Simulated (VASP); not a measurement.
# HgPt3 (Pm-3m) in VASP: single point with r2SCAN

Aim: the single point of HgPt3 with r2SCAN.

Program: VASP 6.6.1. These are calculated values, not measurements. Logs are shortened: lines on timing, memory, paths and dates and some standing lists are left out, and cuts for length are marked.

### Step 1. The crystal as given

The structure is cubic, space group Pm-3m (No. 221). The conventional cell has a = 4.073 Å, b = 4.073 Å, c = 4.073 Å, α = 90.00°, β = 90.00°, γ = 90.00°. Hg (site symmetry m-3m) has 12 Pt at 2.88 Å as nearest neighbours. Around Pt (site symmetry 4/mmm) lie 4 Hg at 2.88 Å and 8 Pt at 2.88 Å.

The cell comes from a database or a generator and needn't be the stable form of this composition.

### Step 2. Single point, r2SCAN

POSCAR reads:

```
HgPt3
1.0
    4.0725700000      0.0000000000      0.0000000000
    0.0000000000      4.0725700000      0.0000000000
    0.0000000000      0.0000000000      4.0725700000
Hg Pt
1 3
Direct
    0.0000000000      0.0000000000      0.0000000000
    0.0000000000      0.5000000000      0.5000000000
    0.5000000000      0.5000000000      0.0000000000
    0.5000000000      0.0000000000      0.5000000000
```

INCAR.step1 reads:

```
SYSTEM = HgPt3
PREC = Accurate ; ENCUT = 520
ISMEAR = -1 ; SIGMA = 0.05
LREAL = .FALSE. ; LASPH = .TRUE.
NELM = 100 ; NBANDS = 29
GGA = PE ; ALGO = Normal
EDIFF = 1E-4 ; LWAVE = .TRUE.
LCHARG = .FALSE.
```

INCAR.step2 reads:

```
SYSTEM = HgPt3
PREC = Accurate ; ENCUT = 520
EDIFF = 1E-6 ; ISMEAR = -1
SIGMA = 0.05 ; LREAL = .FALSE.
LASPH = .TRUE. ; NELM = 100
ALGO = Normal ; ISIF = 2
LWAVE = .FALSE. ; LCHARG = .FALSE.
METAGGA = R2SCAN ; LMIXTAU = .TRUE.
NBANDS = 29 ; ISTART = 1
```

KPOINTS reads:

```
regular mesh
0
G
  10 10 10
  0 0 0
```

Potentials or basis: VASP PAW PBE potentials, release 64 (Hg, Pt).

The run is started by

```
> cat potpaw_PBE.64/Hg/POTCAR potpaw_PBE.64/Pt/POTCAR > POTCAR
> cp INCAR.step1 INCAR
> mpirun -np 1 vasp_std > vasp.out
> cp INCAR.step2 INCAR
> mpirun -np 1 vasp_std > vasp.out
```

OUTCAR:

```text
SYSTEM = HgPt3
   PREC = Accurate
   ENCUT = 520
   EDIFF = 1E-6
   ISMEAR = -1
   LREAL = .FALSE.
   LASPH = .TRUE.
   NELM = 100
   ISIF = 2
   METAGGA = R2SCAN
   ISTART = 1

 ion  position               nearest neighbor table
   1  0.000  0.000  0.000-   2 2.88   3 2.88   4 2.88   2 2.88   4 2.88   2 2.88   3 2.88   2 2.88
                             3 2.88   4 2.88   4 2.88   3 2.88
   2  0.000  0.500  0.500-   1 2.88   3 2.88   4 2.88   1 2.88   3 2.88   1 2.88   4 2.88   1 2.88
                             3 2.88   4 2.88   3 2.88   4 2.88
   3  0.500  0.500  0.000-   1 2.88   2 2.88   4 2.88   2 2.88   4 2.88   1 2.88   4 2.88   4 2.88
                             1 2.88   2 2.88   2 2.88   1 2.88
   4  0.500  0.000  0.500-   1 2.88   2 2.88   3 2.88   1 2.88   3 2.88   2 2.88   3 2.88   3 2.88
                             1 2.88   2 2.88   1 2.88   2 2.88

  LATTYP: Found a simple cubic cell.
 ALAT       =     4.0725700000

  Lattice vectors:

 A1 = (   4.0725700000,   0.0000000000,   0.0000000000)
 A2 = (   0.0000000000,   4.0725700000,   0.0000000000)
 A3 = (   0.0000000000,   0.0000000000,   4.0725700000)

Analysis of symmetry for initial positions (statically):
=====================================================================
 Subroutine PRICEL returns:
 Original cell was already a primitive cell.

 Routine SETGRP: Setting up the symmetry group for a
 simple cubic supercell.

 Subroutine GETGRP returns: Found 48 space group operations
 (whereof 48 operations were pure point group operations)
 out of a pool of 48 trial point group operations.

The static configuration has the point symmetry O_h .

Analysis of symmetry for dynamics (positions and initial velocities):
=====================================================================
 Subroutine PRICEL returns:
 Original cell was already a primitive cell.

 Routine SETGRP: Setting up the symmetry group for a
 simple cubic supercell.

 Subroutine GETGRP returns: Found 48 space group operations
 (whereof 48 operations were pure point group operations)
 out of a pool of 48 trial point group operations.

The dynamic configuration has the point symmetry O_h .

 Subroutine INISYM returns: Found 48 space group operations
 (whereof 48 operations are pure point group operations),
 and found     1 'primitive' translations

----------------------------------------------------------------------------------------

                                     Primitive cell

  volume of cell :      67.5469

  direct lattice vectors                    reciprocal lattice vectors
     4.072570000  0.000000000  0.000000000     0.245545196  0.000000000  0.000000000
     0.000000000  4.072570000  0.000000000     0.000000000  0.245545196  0.000000000
     0.000000000  0.000000000  4.072570000     0.000000000  0.000000000  0.245545196

  length of vectors
     4.072570000  4.072570000  4.072570000     0.245545196  0.245545196  0.245545196

  position of ions in fractional coordinates (direct lattice)
     0.000000000  0.000000000  0.000000000
     0.000000000  0.500000000  0.500000000
     0.500000000  0.500000000  0.000000000
     0.500000000  0.000000000  0.500000000

  ion indices of the primitive-cell ions
   primitive index   ion index
                 1           1
                 2           2
                 3           3
                 4           4

----------------------------------------------------------------------------------------

 KPOINTS: regular mesh

Automatic generation of k-mesh.
 Grid dimensions read from file:
 generate k-points for:   10   10   10

 Generating k-lattice:

  Cartesian coordinates                     Fractional coordinates (reciprocal lattice)
     0.024554520  0.000000000  0.000000000     0.100000000  0.000000000  0.000000000
     0.000000000  0.024554520  0.000000000     0.000000000  0.100000000  0.000000000
     0.000000000  0.000000000  0.024554520     0.000000000  0.000000000  0.100000000

  Length of vectors
     0.024554520  0.024554520  0.024554520

  Shift w.r.t. Gamma in fractional coordinates (k-lattice)
     0.000000000  0.000000000  0.000000000

 Subroutine IBZKPT returns following result:
 ===========================================

 Found     56 irreducible k-points:

 Following reciprocal coordinates:
            Coordinates               Weight
  0.000000  0.000000  0.000000      1.000000
  0.100000  0.000000  0.000000      6.000000
  0.200000  0.000000  0.000000      6.000000
  0.300000  0.000000  0.000000      6.000000
  0.400000  0.000000  0.000000      6.000000
  0.500000  0.000000  0.000000      3.000000
[... 16 lines left out ...]
  0.200000  0.100000  0.100000     24.000000
  0.300000  0.100000  0.100000     24.000000
 [... further k-points ...]
   k-points           NKPTS =     56   k-points in BZ     NKDIM =     56   number of bands    NBANDS=     29
   number of dos      NEDOS =    301   number of ions     NIONS =      4
   total plane-waves  NPLWV =  27000
   dimension x,y,z NGX =    30 NGY =   30 NGZ =   30
   dimension x,y,z NGXF=    60 NGYF=   60 NGZF=   60
   ions per type =               1   3
   NGX,Y,Z   is equivalent  to a cutoff of  12.25, 12.25, 12.25 a.u.
   NGXF,Y,Z  is equivalent  to a cutoff of  24.49, 24.49, 24.49 a.u.
 SYSTEM =  HgPt3
   PREC   = accura    normal or accurate (medium, high low for compatibility)
   ISTART =      1    job   : 0-new  1-cont  2-samecut
   ICHARG =      0    charge: 1-file 2-atom 10-const
   ISPIN  =      1    spin polarized calculation?
   LNONCOLLINEAR =      F non collinear calculations
   LSORBIT =      F    spin-orbit coupling
   LASPH  =      T    aspherical Exc in radial PAW
   ENCUT  =  520.0 eV  38.22 Ry    6.18 a.u.   7.57  7.57  7.57*2*pi/ulx,y,z
   NELM   =    100;   NELMIN=  2; NELMDL=  0     # of ELM steps
   EDIFF  = 0.1E-05   stopping-criterion for ELM
   LREAL  =      F    real-space projection
   EDIFFG = 0.1E-04   stopping-criterion for IOM
   NSW    =      0    number of steps for IOM
   IBRION =     -1    ionic relax: 0-MD 1-quasi-New 2-CG
   NFREE  =      0    steps in history (QN), initial steepest desc. (CG)
   ISIF   =      2    stress and relaxation
   ISYM   =      2    0-nonsym 1-usesym 2-fastsym
   POTIM  = 0.5000    time-step for ionic-motion
   TEBEG  =    0.0;   TEEND  =   0.0 temperature during run
   PSTRESS=    0.0 pullay stress
   NELECT =      42.0000    total number of electrons
   NUPDOWN=      -1.0000    fix difference up-down
   EMIN   =  10.00;   EMAX   =-10.00  energy-range for DOS
   EFERMI =   0.00;   METHOD = LEGACY
   ISMEAR =    -1;   SIGMA  =   0.05  broadening in eV -4-tet -1-fermi 0-gaus
   EFERMI_NEDOS =   21; number of points for ismear=-14 and -15
   IALGO  =     38    algorithm
   IMIX   =      4    mixing-type and parameters
     AMIX     =   0.40;   BMIX     =  1.00
     AMIX_MAG =   1.60;   BMIX_MAG =  1.00
  volume/ion in A,a.u.               =      16.89       113.96
  Fermi-wavevector in a.u.,A,eV,Ry     =   1.397299  2.640512 26.564623  1.952445
  Thomas-Fermi vector in A             =   2.520569
   LORBIT       =      0    0 simple, 1 ext, 2 COOP (PROOUT), +10 PAW based schemes
   METAGGA = R2SCAN    functional components
   LHFCALC =     F    Hartree Fock is set to
   AEXX    =    0.0000 exact exchange contribution
   IVDW    =     0    specifies the selected vdW correction
   LEPSILON=     F    determine dielectric tensor
   LRPA    =     F    only Hartree local field effects (RPA)
 non-spin polarized calculation
  energy-cutoff  :      520.00
  volume of cell :       67.55
 maximum number of plane-waves:      1856
   NGX = 15   NGY = 15   NGZ = 15

 number of electron      41.9999987 magnetization

 Free energy of the ion-electron system (eV)
  ---------------------------------------------------
  ext. energy  EPLUGINS =         0.00000000
  ---------------------------------------------------
  free energy    TOTEN  =      -203.66314355 eV

  energy without entropy =     -203.62842110  energy(sigma->0) =     -203.64578232

 E-fermi :   7.9765     XC(G=0): -13.7855

 val. band max:        7.9764288569   @ k =   0.4000   0.3000   0.0000
 cond. band min:       7.9815722609   @ k =   0.5000   0.5000   0.4000
 fundamental gap:      0.0051434040
 Fermi energy:         7.9764519533

 k-point     1 :       0.0000    0.0000    0.0000
  band No.  band energies     occupation
      1      -1.9511      2.00000
      2      -0.2456      2.00000
      3      -0.2456      2.00000
      4       0.1025      2.00000
      5       0.1025      2.00000
      6       0.1025      2.00000
[... 21 lines left out ...]
     28      18.6471      0.00000
     29      18.6471      0.00000

 k-point     2 :       0.1000    0.0000    0.0000
  band No.  band energies     occupation
      1      -1.8283      2.00000
      2      -0.2008      2.00000
      3      -0.1920      2.00000
      4       0.1216      2.00000
      5       0.1432      2.00000
      6       0.1432      2.00000
[... 21 lines left out ...]
     28      18.6629      0.00000
     29      18.6629      0.00000

 k-point     3 :       0.2000    0.0000    0.0000
  band No.  band energies     occupation
      1      -1.4694      2.00000
      2      -0.0805      2.00000
      3      -0.0405      2.00000
      4       0.1731      2.00000
      5       0.2566      2.00000
      6       0.2566      2.00000
[... 21 lines left out ...]
     28      18.3142      0.00000
     29      18.3142      0.00000

 k-point     4 :       0.3000    0.0000    0.0000
  band No.  band energies     occupation
      1      -0.9180      2.00000
      2       0.0748      2.00000
      3       0.1934      2.00000
      4       0.2400      2.00000
      5       0.4139      2.00000
      6       0.4139      2.00000
[... 597 lines left out ...]
     28      18.3551      0.00000
     29      18.7771      0.00000

 k-point    23 :       0.2000    0.1000    0.1000
  band No.  band energies     occupation
      1      -1.2493      2.00000
      2      -0.0125      2.00000
      3       0.0238      2.00000
      4       0.2466      2.00000
      5       0.3021      2.00000
      6       0.3394      2.00000
[... 21 lines left out ...]
     28      18.0691      0.00000
     29      18.2441      0.00000

 k-point    24 :       0.3000    0.1000    0.1000
  band No.  band energies     occupation
      1      -0.7292      2.00000
      2       0.1266      2.00000
      3       0.1963      2.00000
      4       0.3247      2.00000
      5       0.4301      2.00000
      6       0.5320      2.00000
[... 21 lines left out ...]
     28      17.8946      0.00000
     29      18.9298      0.00000

 [... further k-points ...]

------------------------ aborting loop because EDIFF is reached ----------------------------------------

  FORCE on cell =-STRESS in cart. coord.  units (eV):
  Direction    XX          YY          ZZ          XY          YZ          ZX
  --------------------------------------------------------------------------------------
  -------------------------------------------------------------------------------------
  Total       -2.1449962     -2.1449962     -2.1449962      0.0000000      0.0000000     -0.0000000
  in kB      -50.8781635    -50.8781635    -50.8781635      0.0000000      0.0000000     -0.0000000
  external PRESSURE =     -50.8781635 kB  Pullay stress =       0.0000000 kB

 VOLUME and BASIS-vectors are now :
 -----------------------------------------------------------------------------
  energy-cutoff  :      520.00
  volume of cell :       67.55
      direct lattice vectors                 reciprocal lattice vectors
     4.072570000  0.000000000  0.000000000     0.245545196  0.000000000  0.000000000
     0.000000000  4.072570000  0.000000000     0.000000000  0.245545196  0.000000000
     0.000000000  0.000000000  4.072570000     0.000000000  0.000000000  0.245545196

 POSITION                                       TOTAL-FORCE (eV/Angst)
 -----------------------------------------------------------------------------------
      0.00000      0.00000      0.00000         0.000000      0.000000      0.000000
      0.00000      2.03628      2.03628         0.000000      0.000000      0.000000
      2.03628      2.03628      0.00000         0.000000      0.000000      0.000000
      2.03628      0.00000      2.03628         0.000000      0.000000      0.000000
 -----------------------------------------------------------------------------------
    total drift:                                0.000000      0.000000     -0.000000

  FREE ENERGIE OF THE ION-ELECTRON SYSTEM (eV)
  ---------------------------------------------------
  free  energy   TOTEN  =      -203.6631435494 eV

  energy  without entropy=     -203.6284210977  energy(sigma->0) =     -203.64578232
```

Wall time 1.9 min (1 thread of Intel Xeon 6975P-C (Granite Rapids), shared host); peak memory 0.23 GiB.

Results:

```yaml
Free_energy: -203.6631 eV
Pressure: -5.1 GPa
Band_gap_on_the_k_mesh: none (metal or under the smearing width)
```

Caveat: the PAW data sets were made with another functional, which shifts forces and pressure a little.
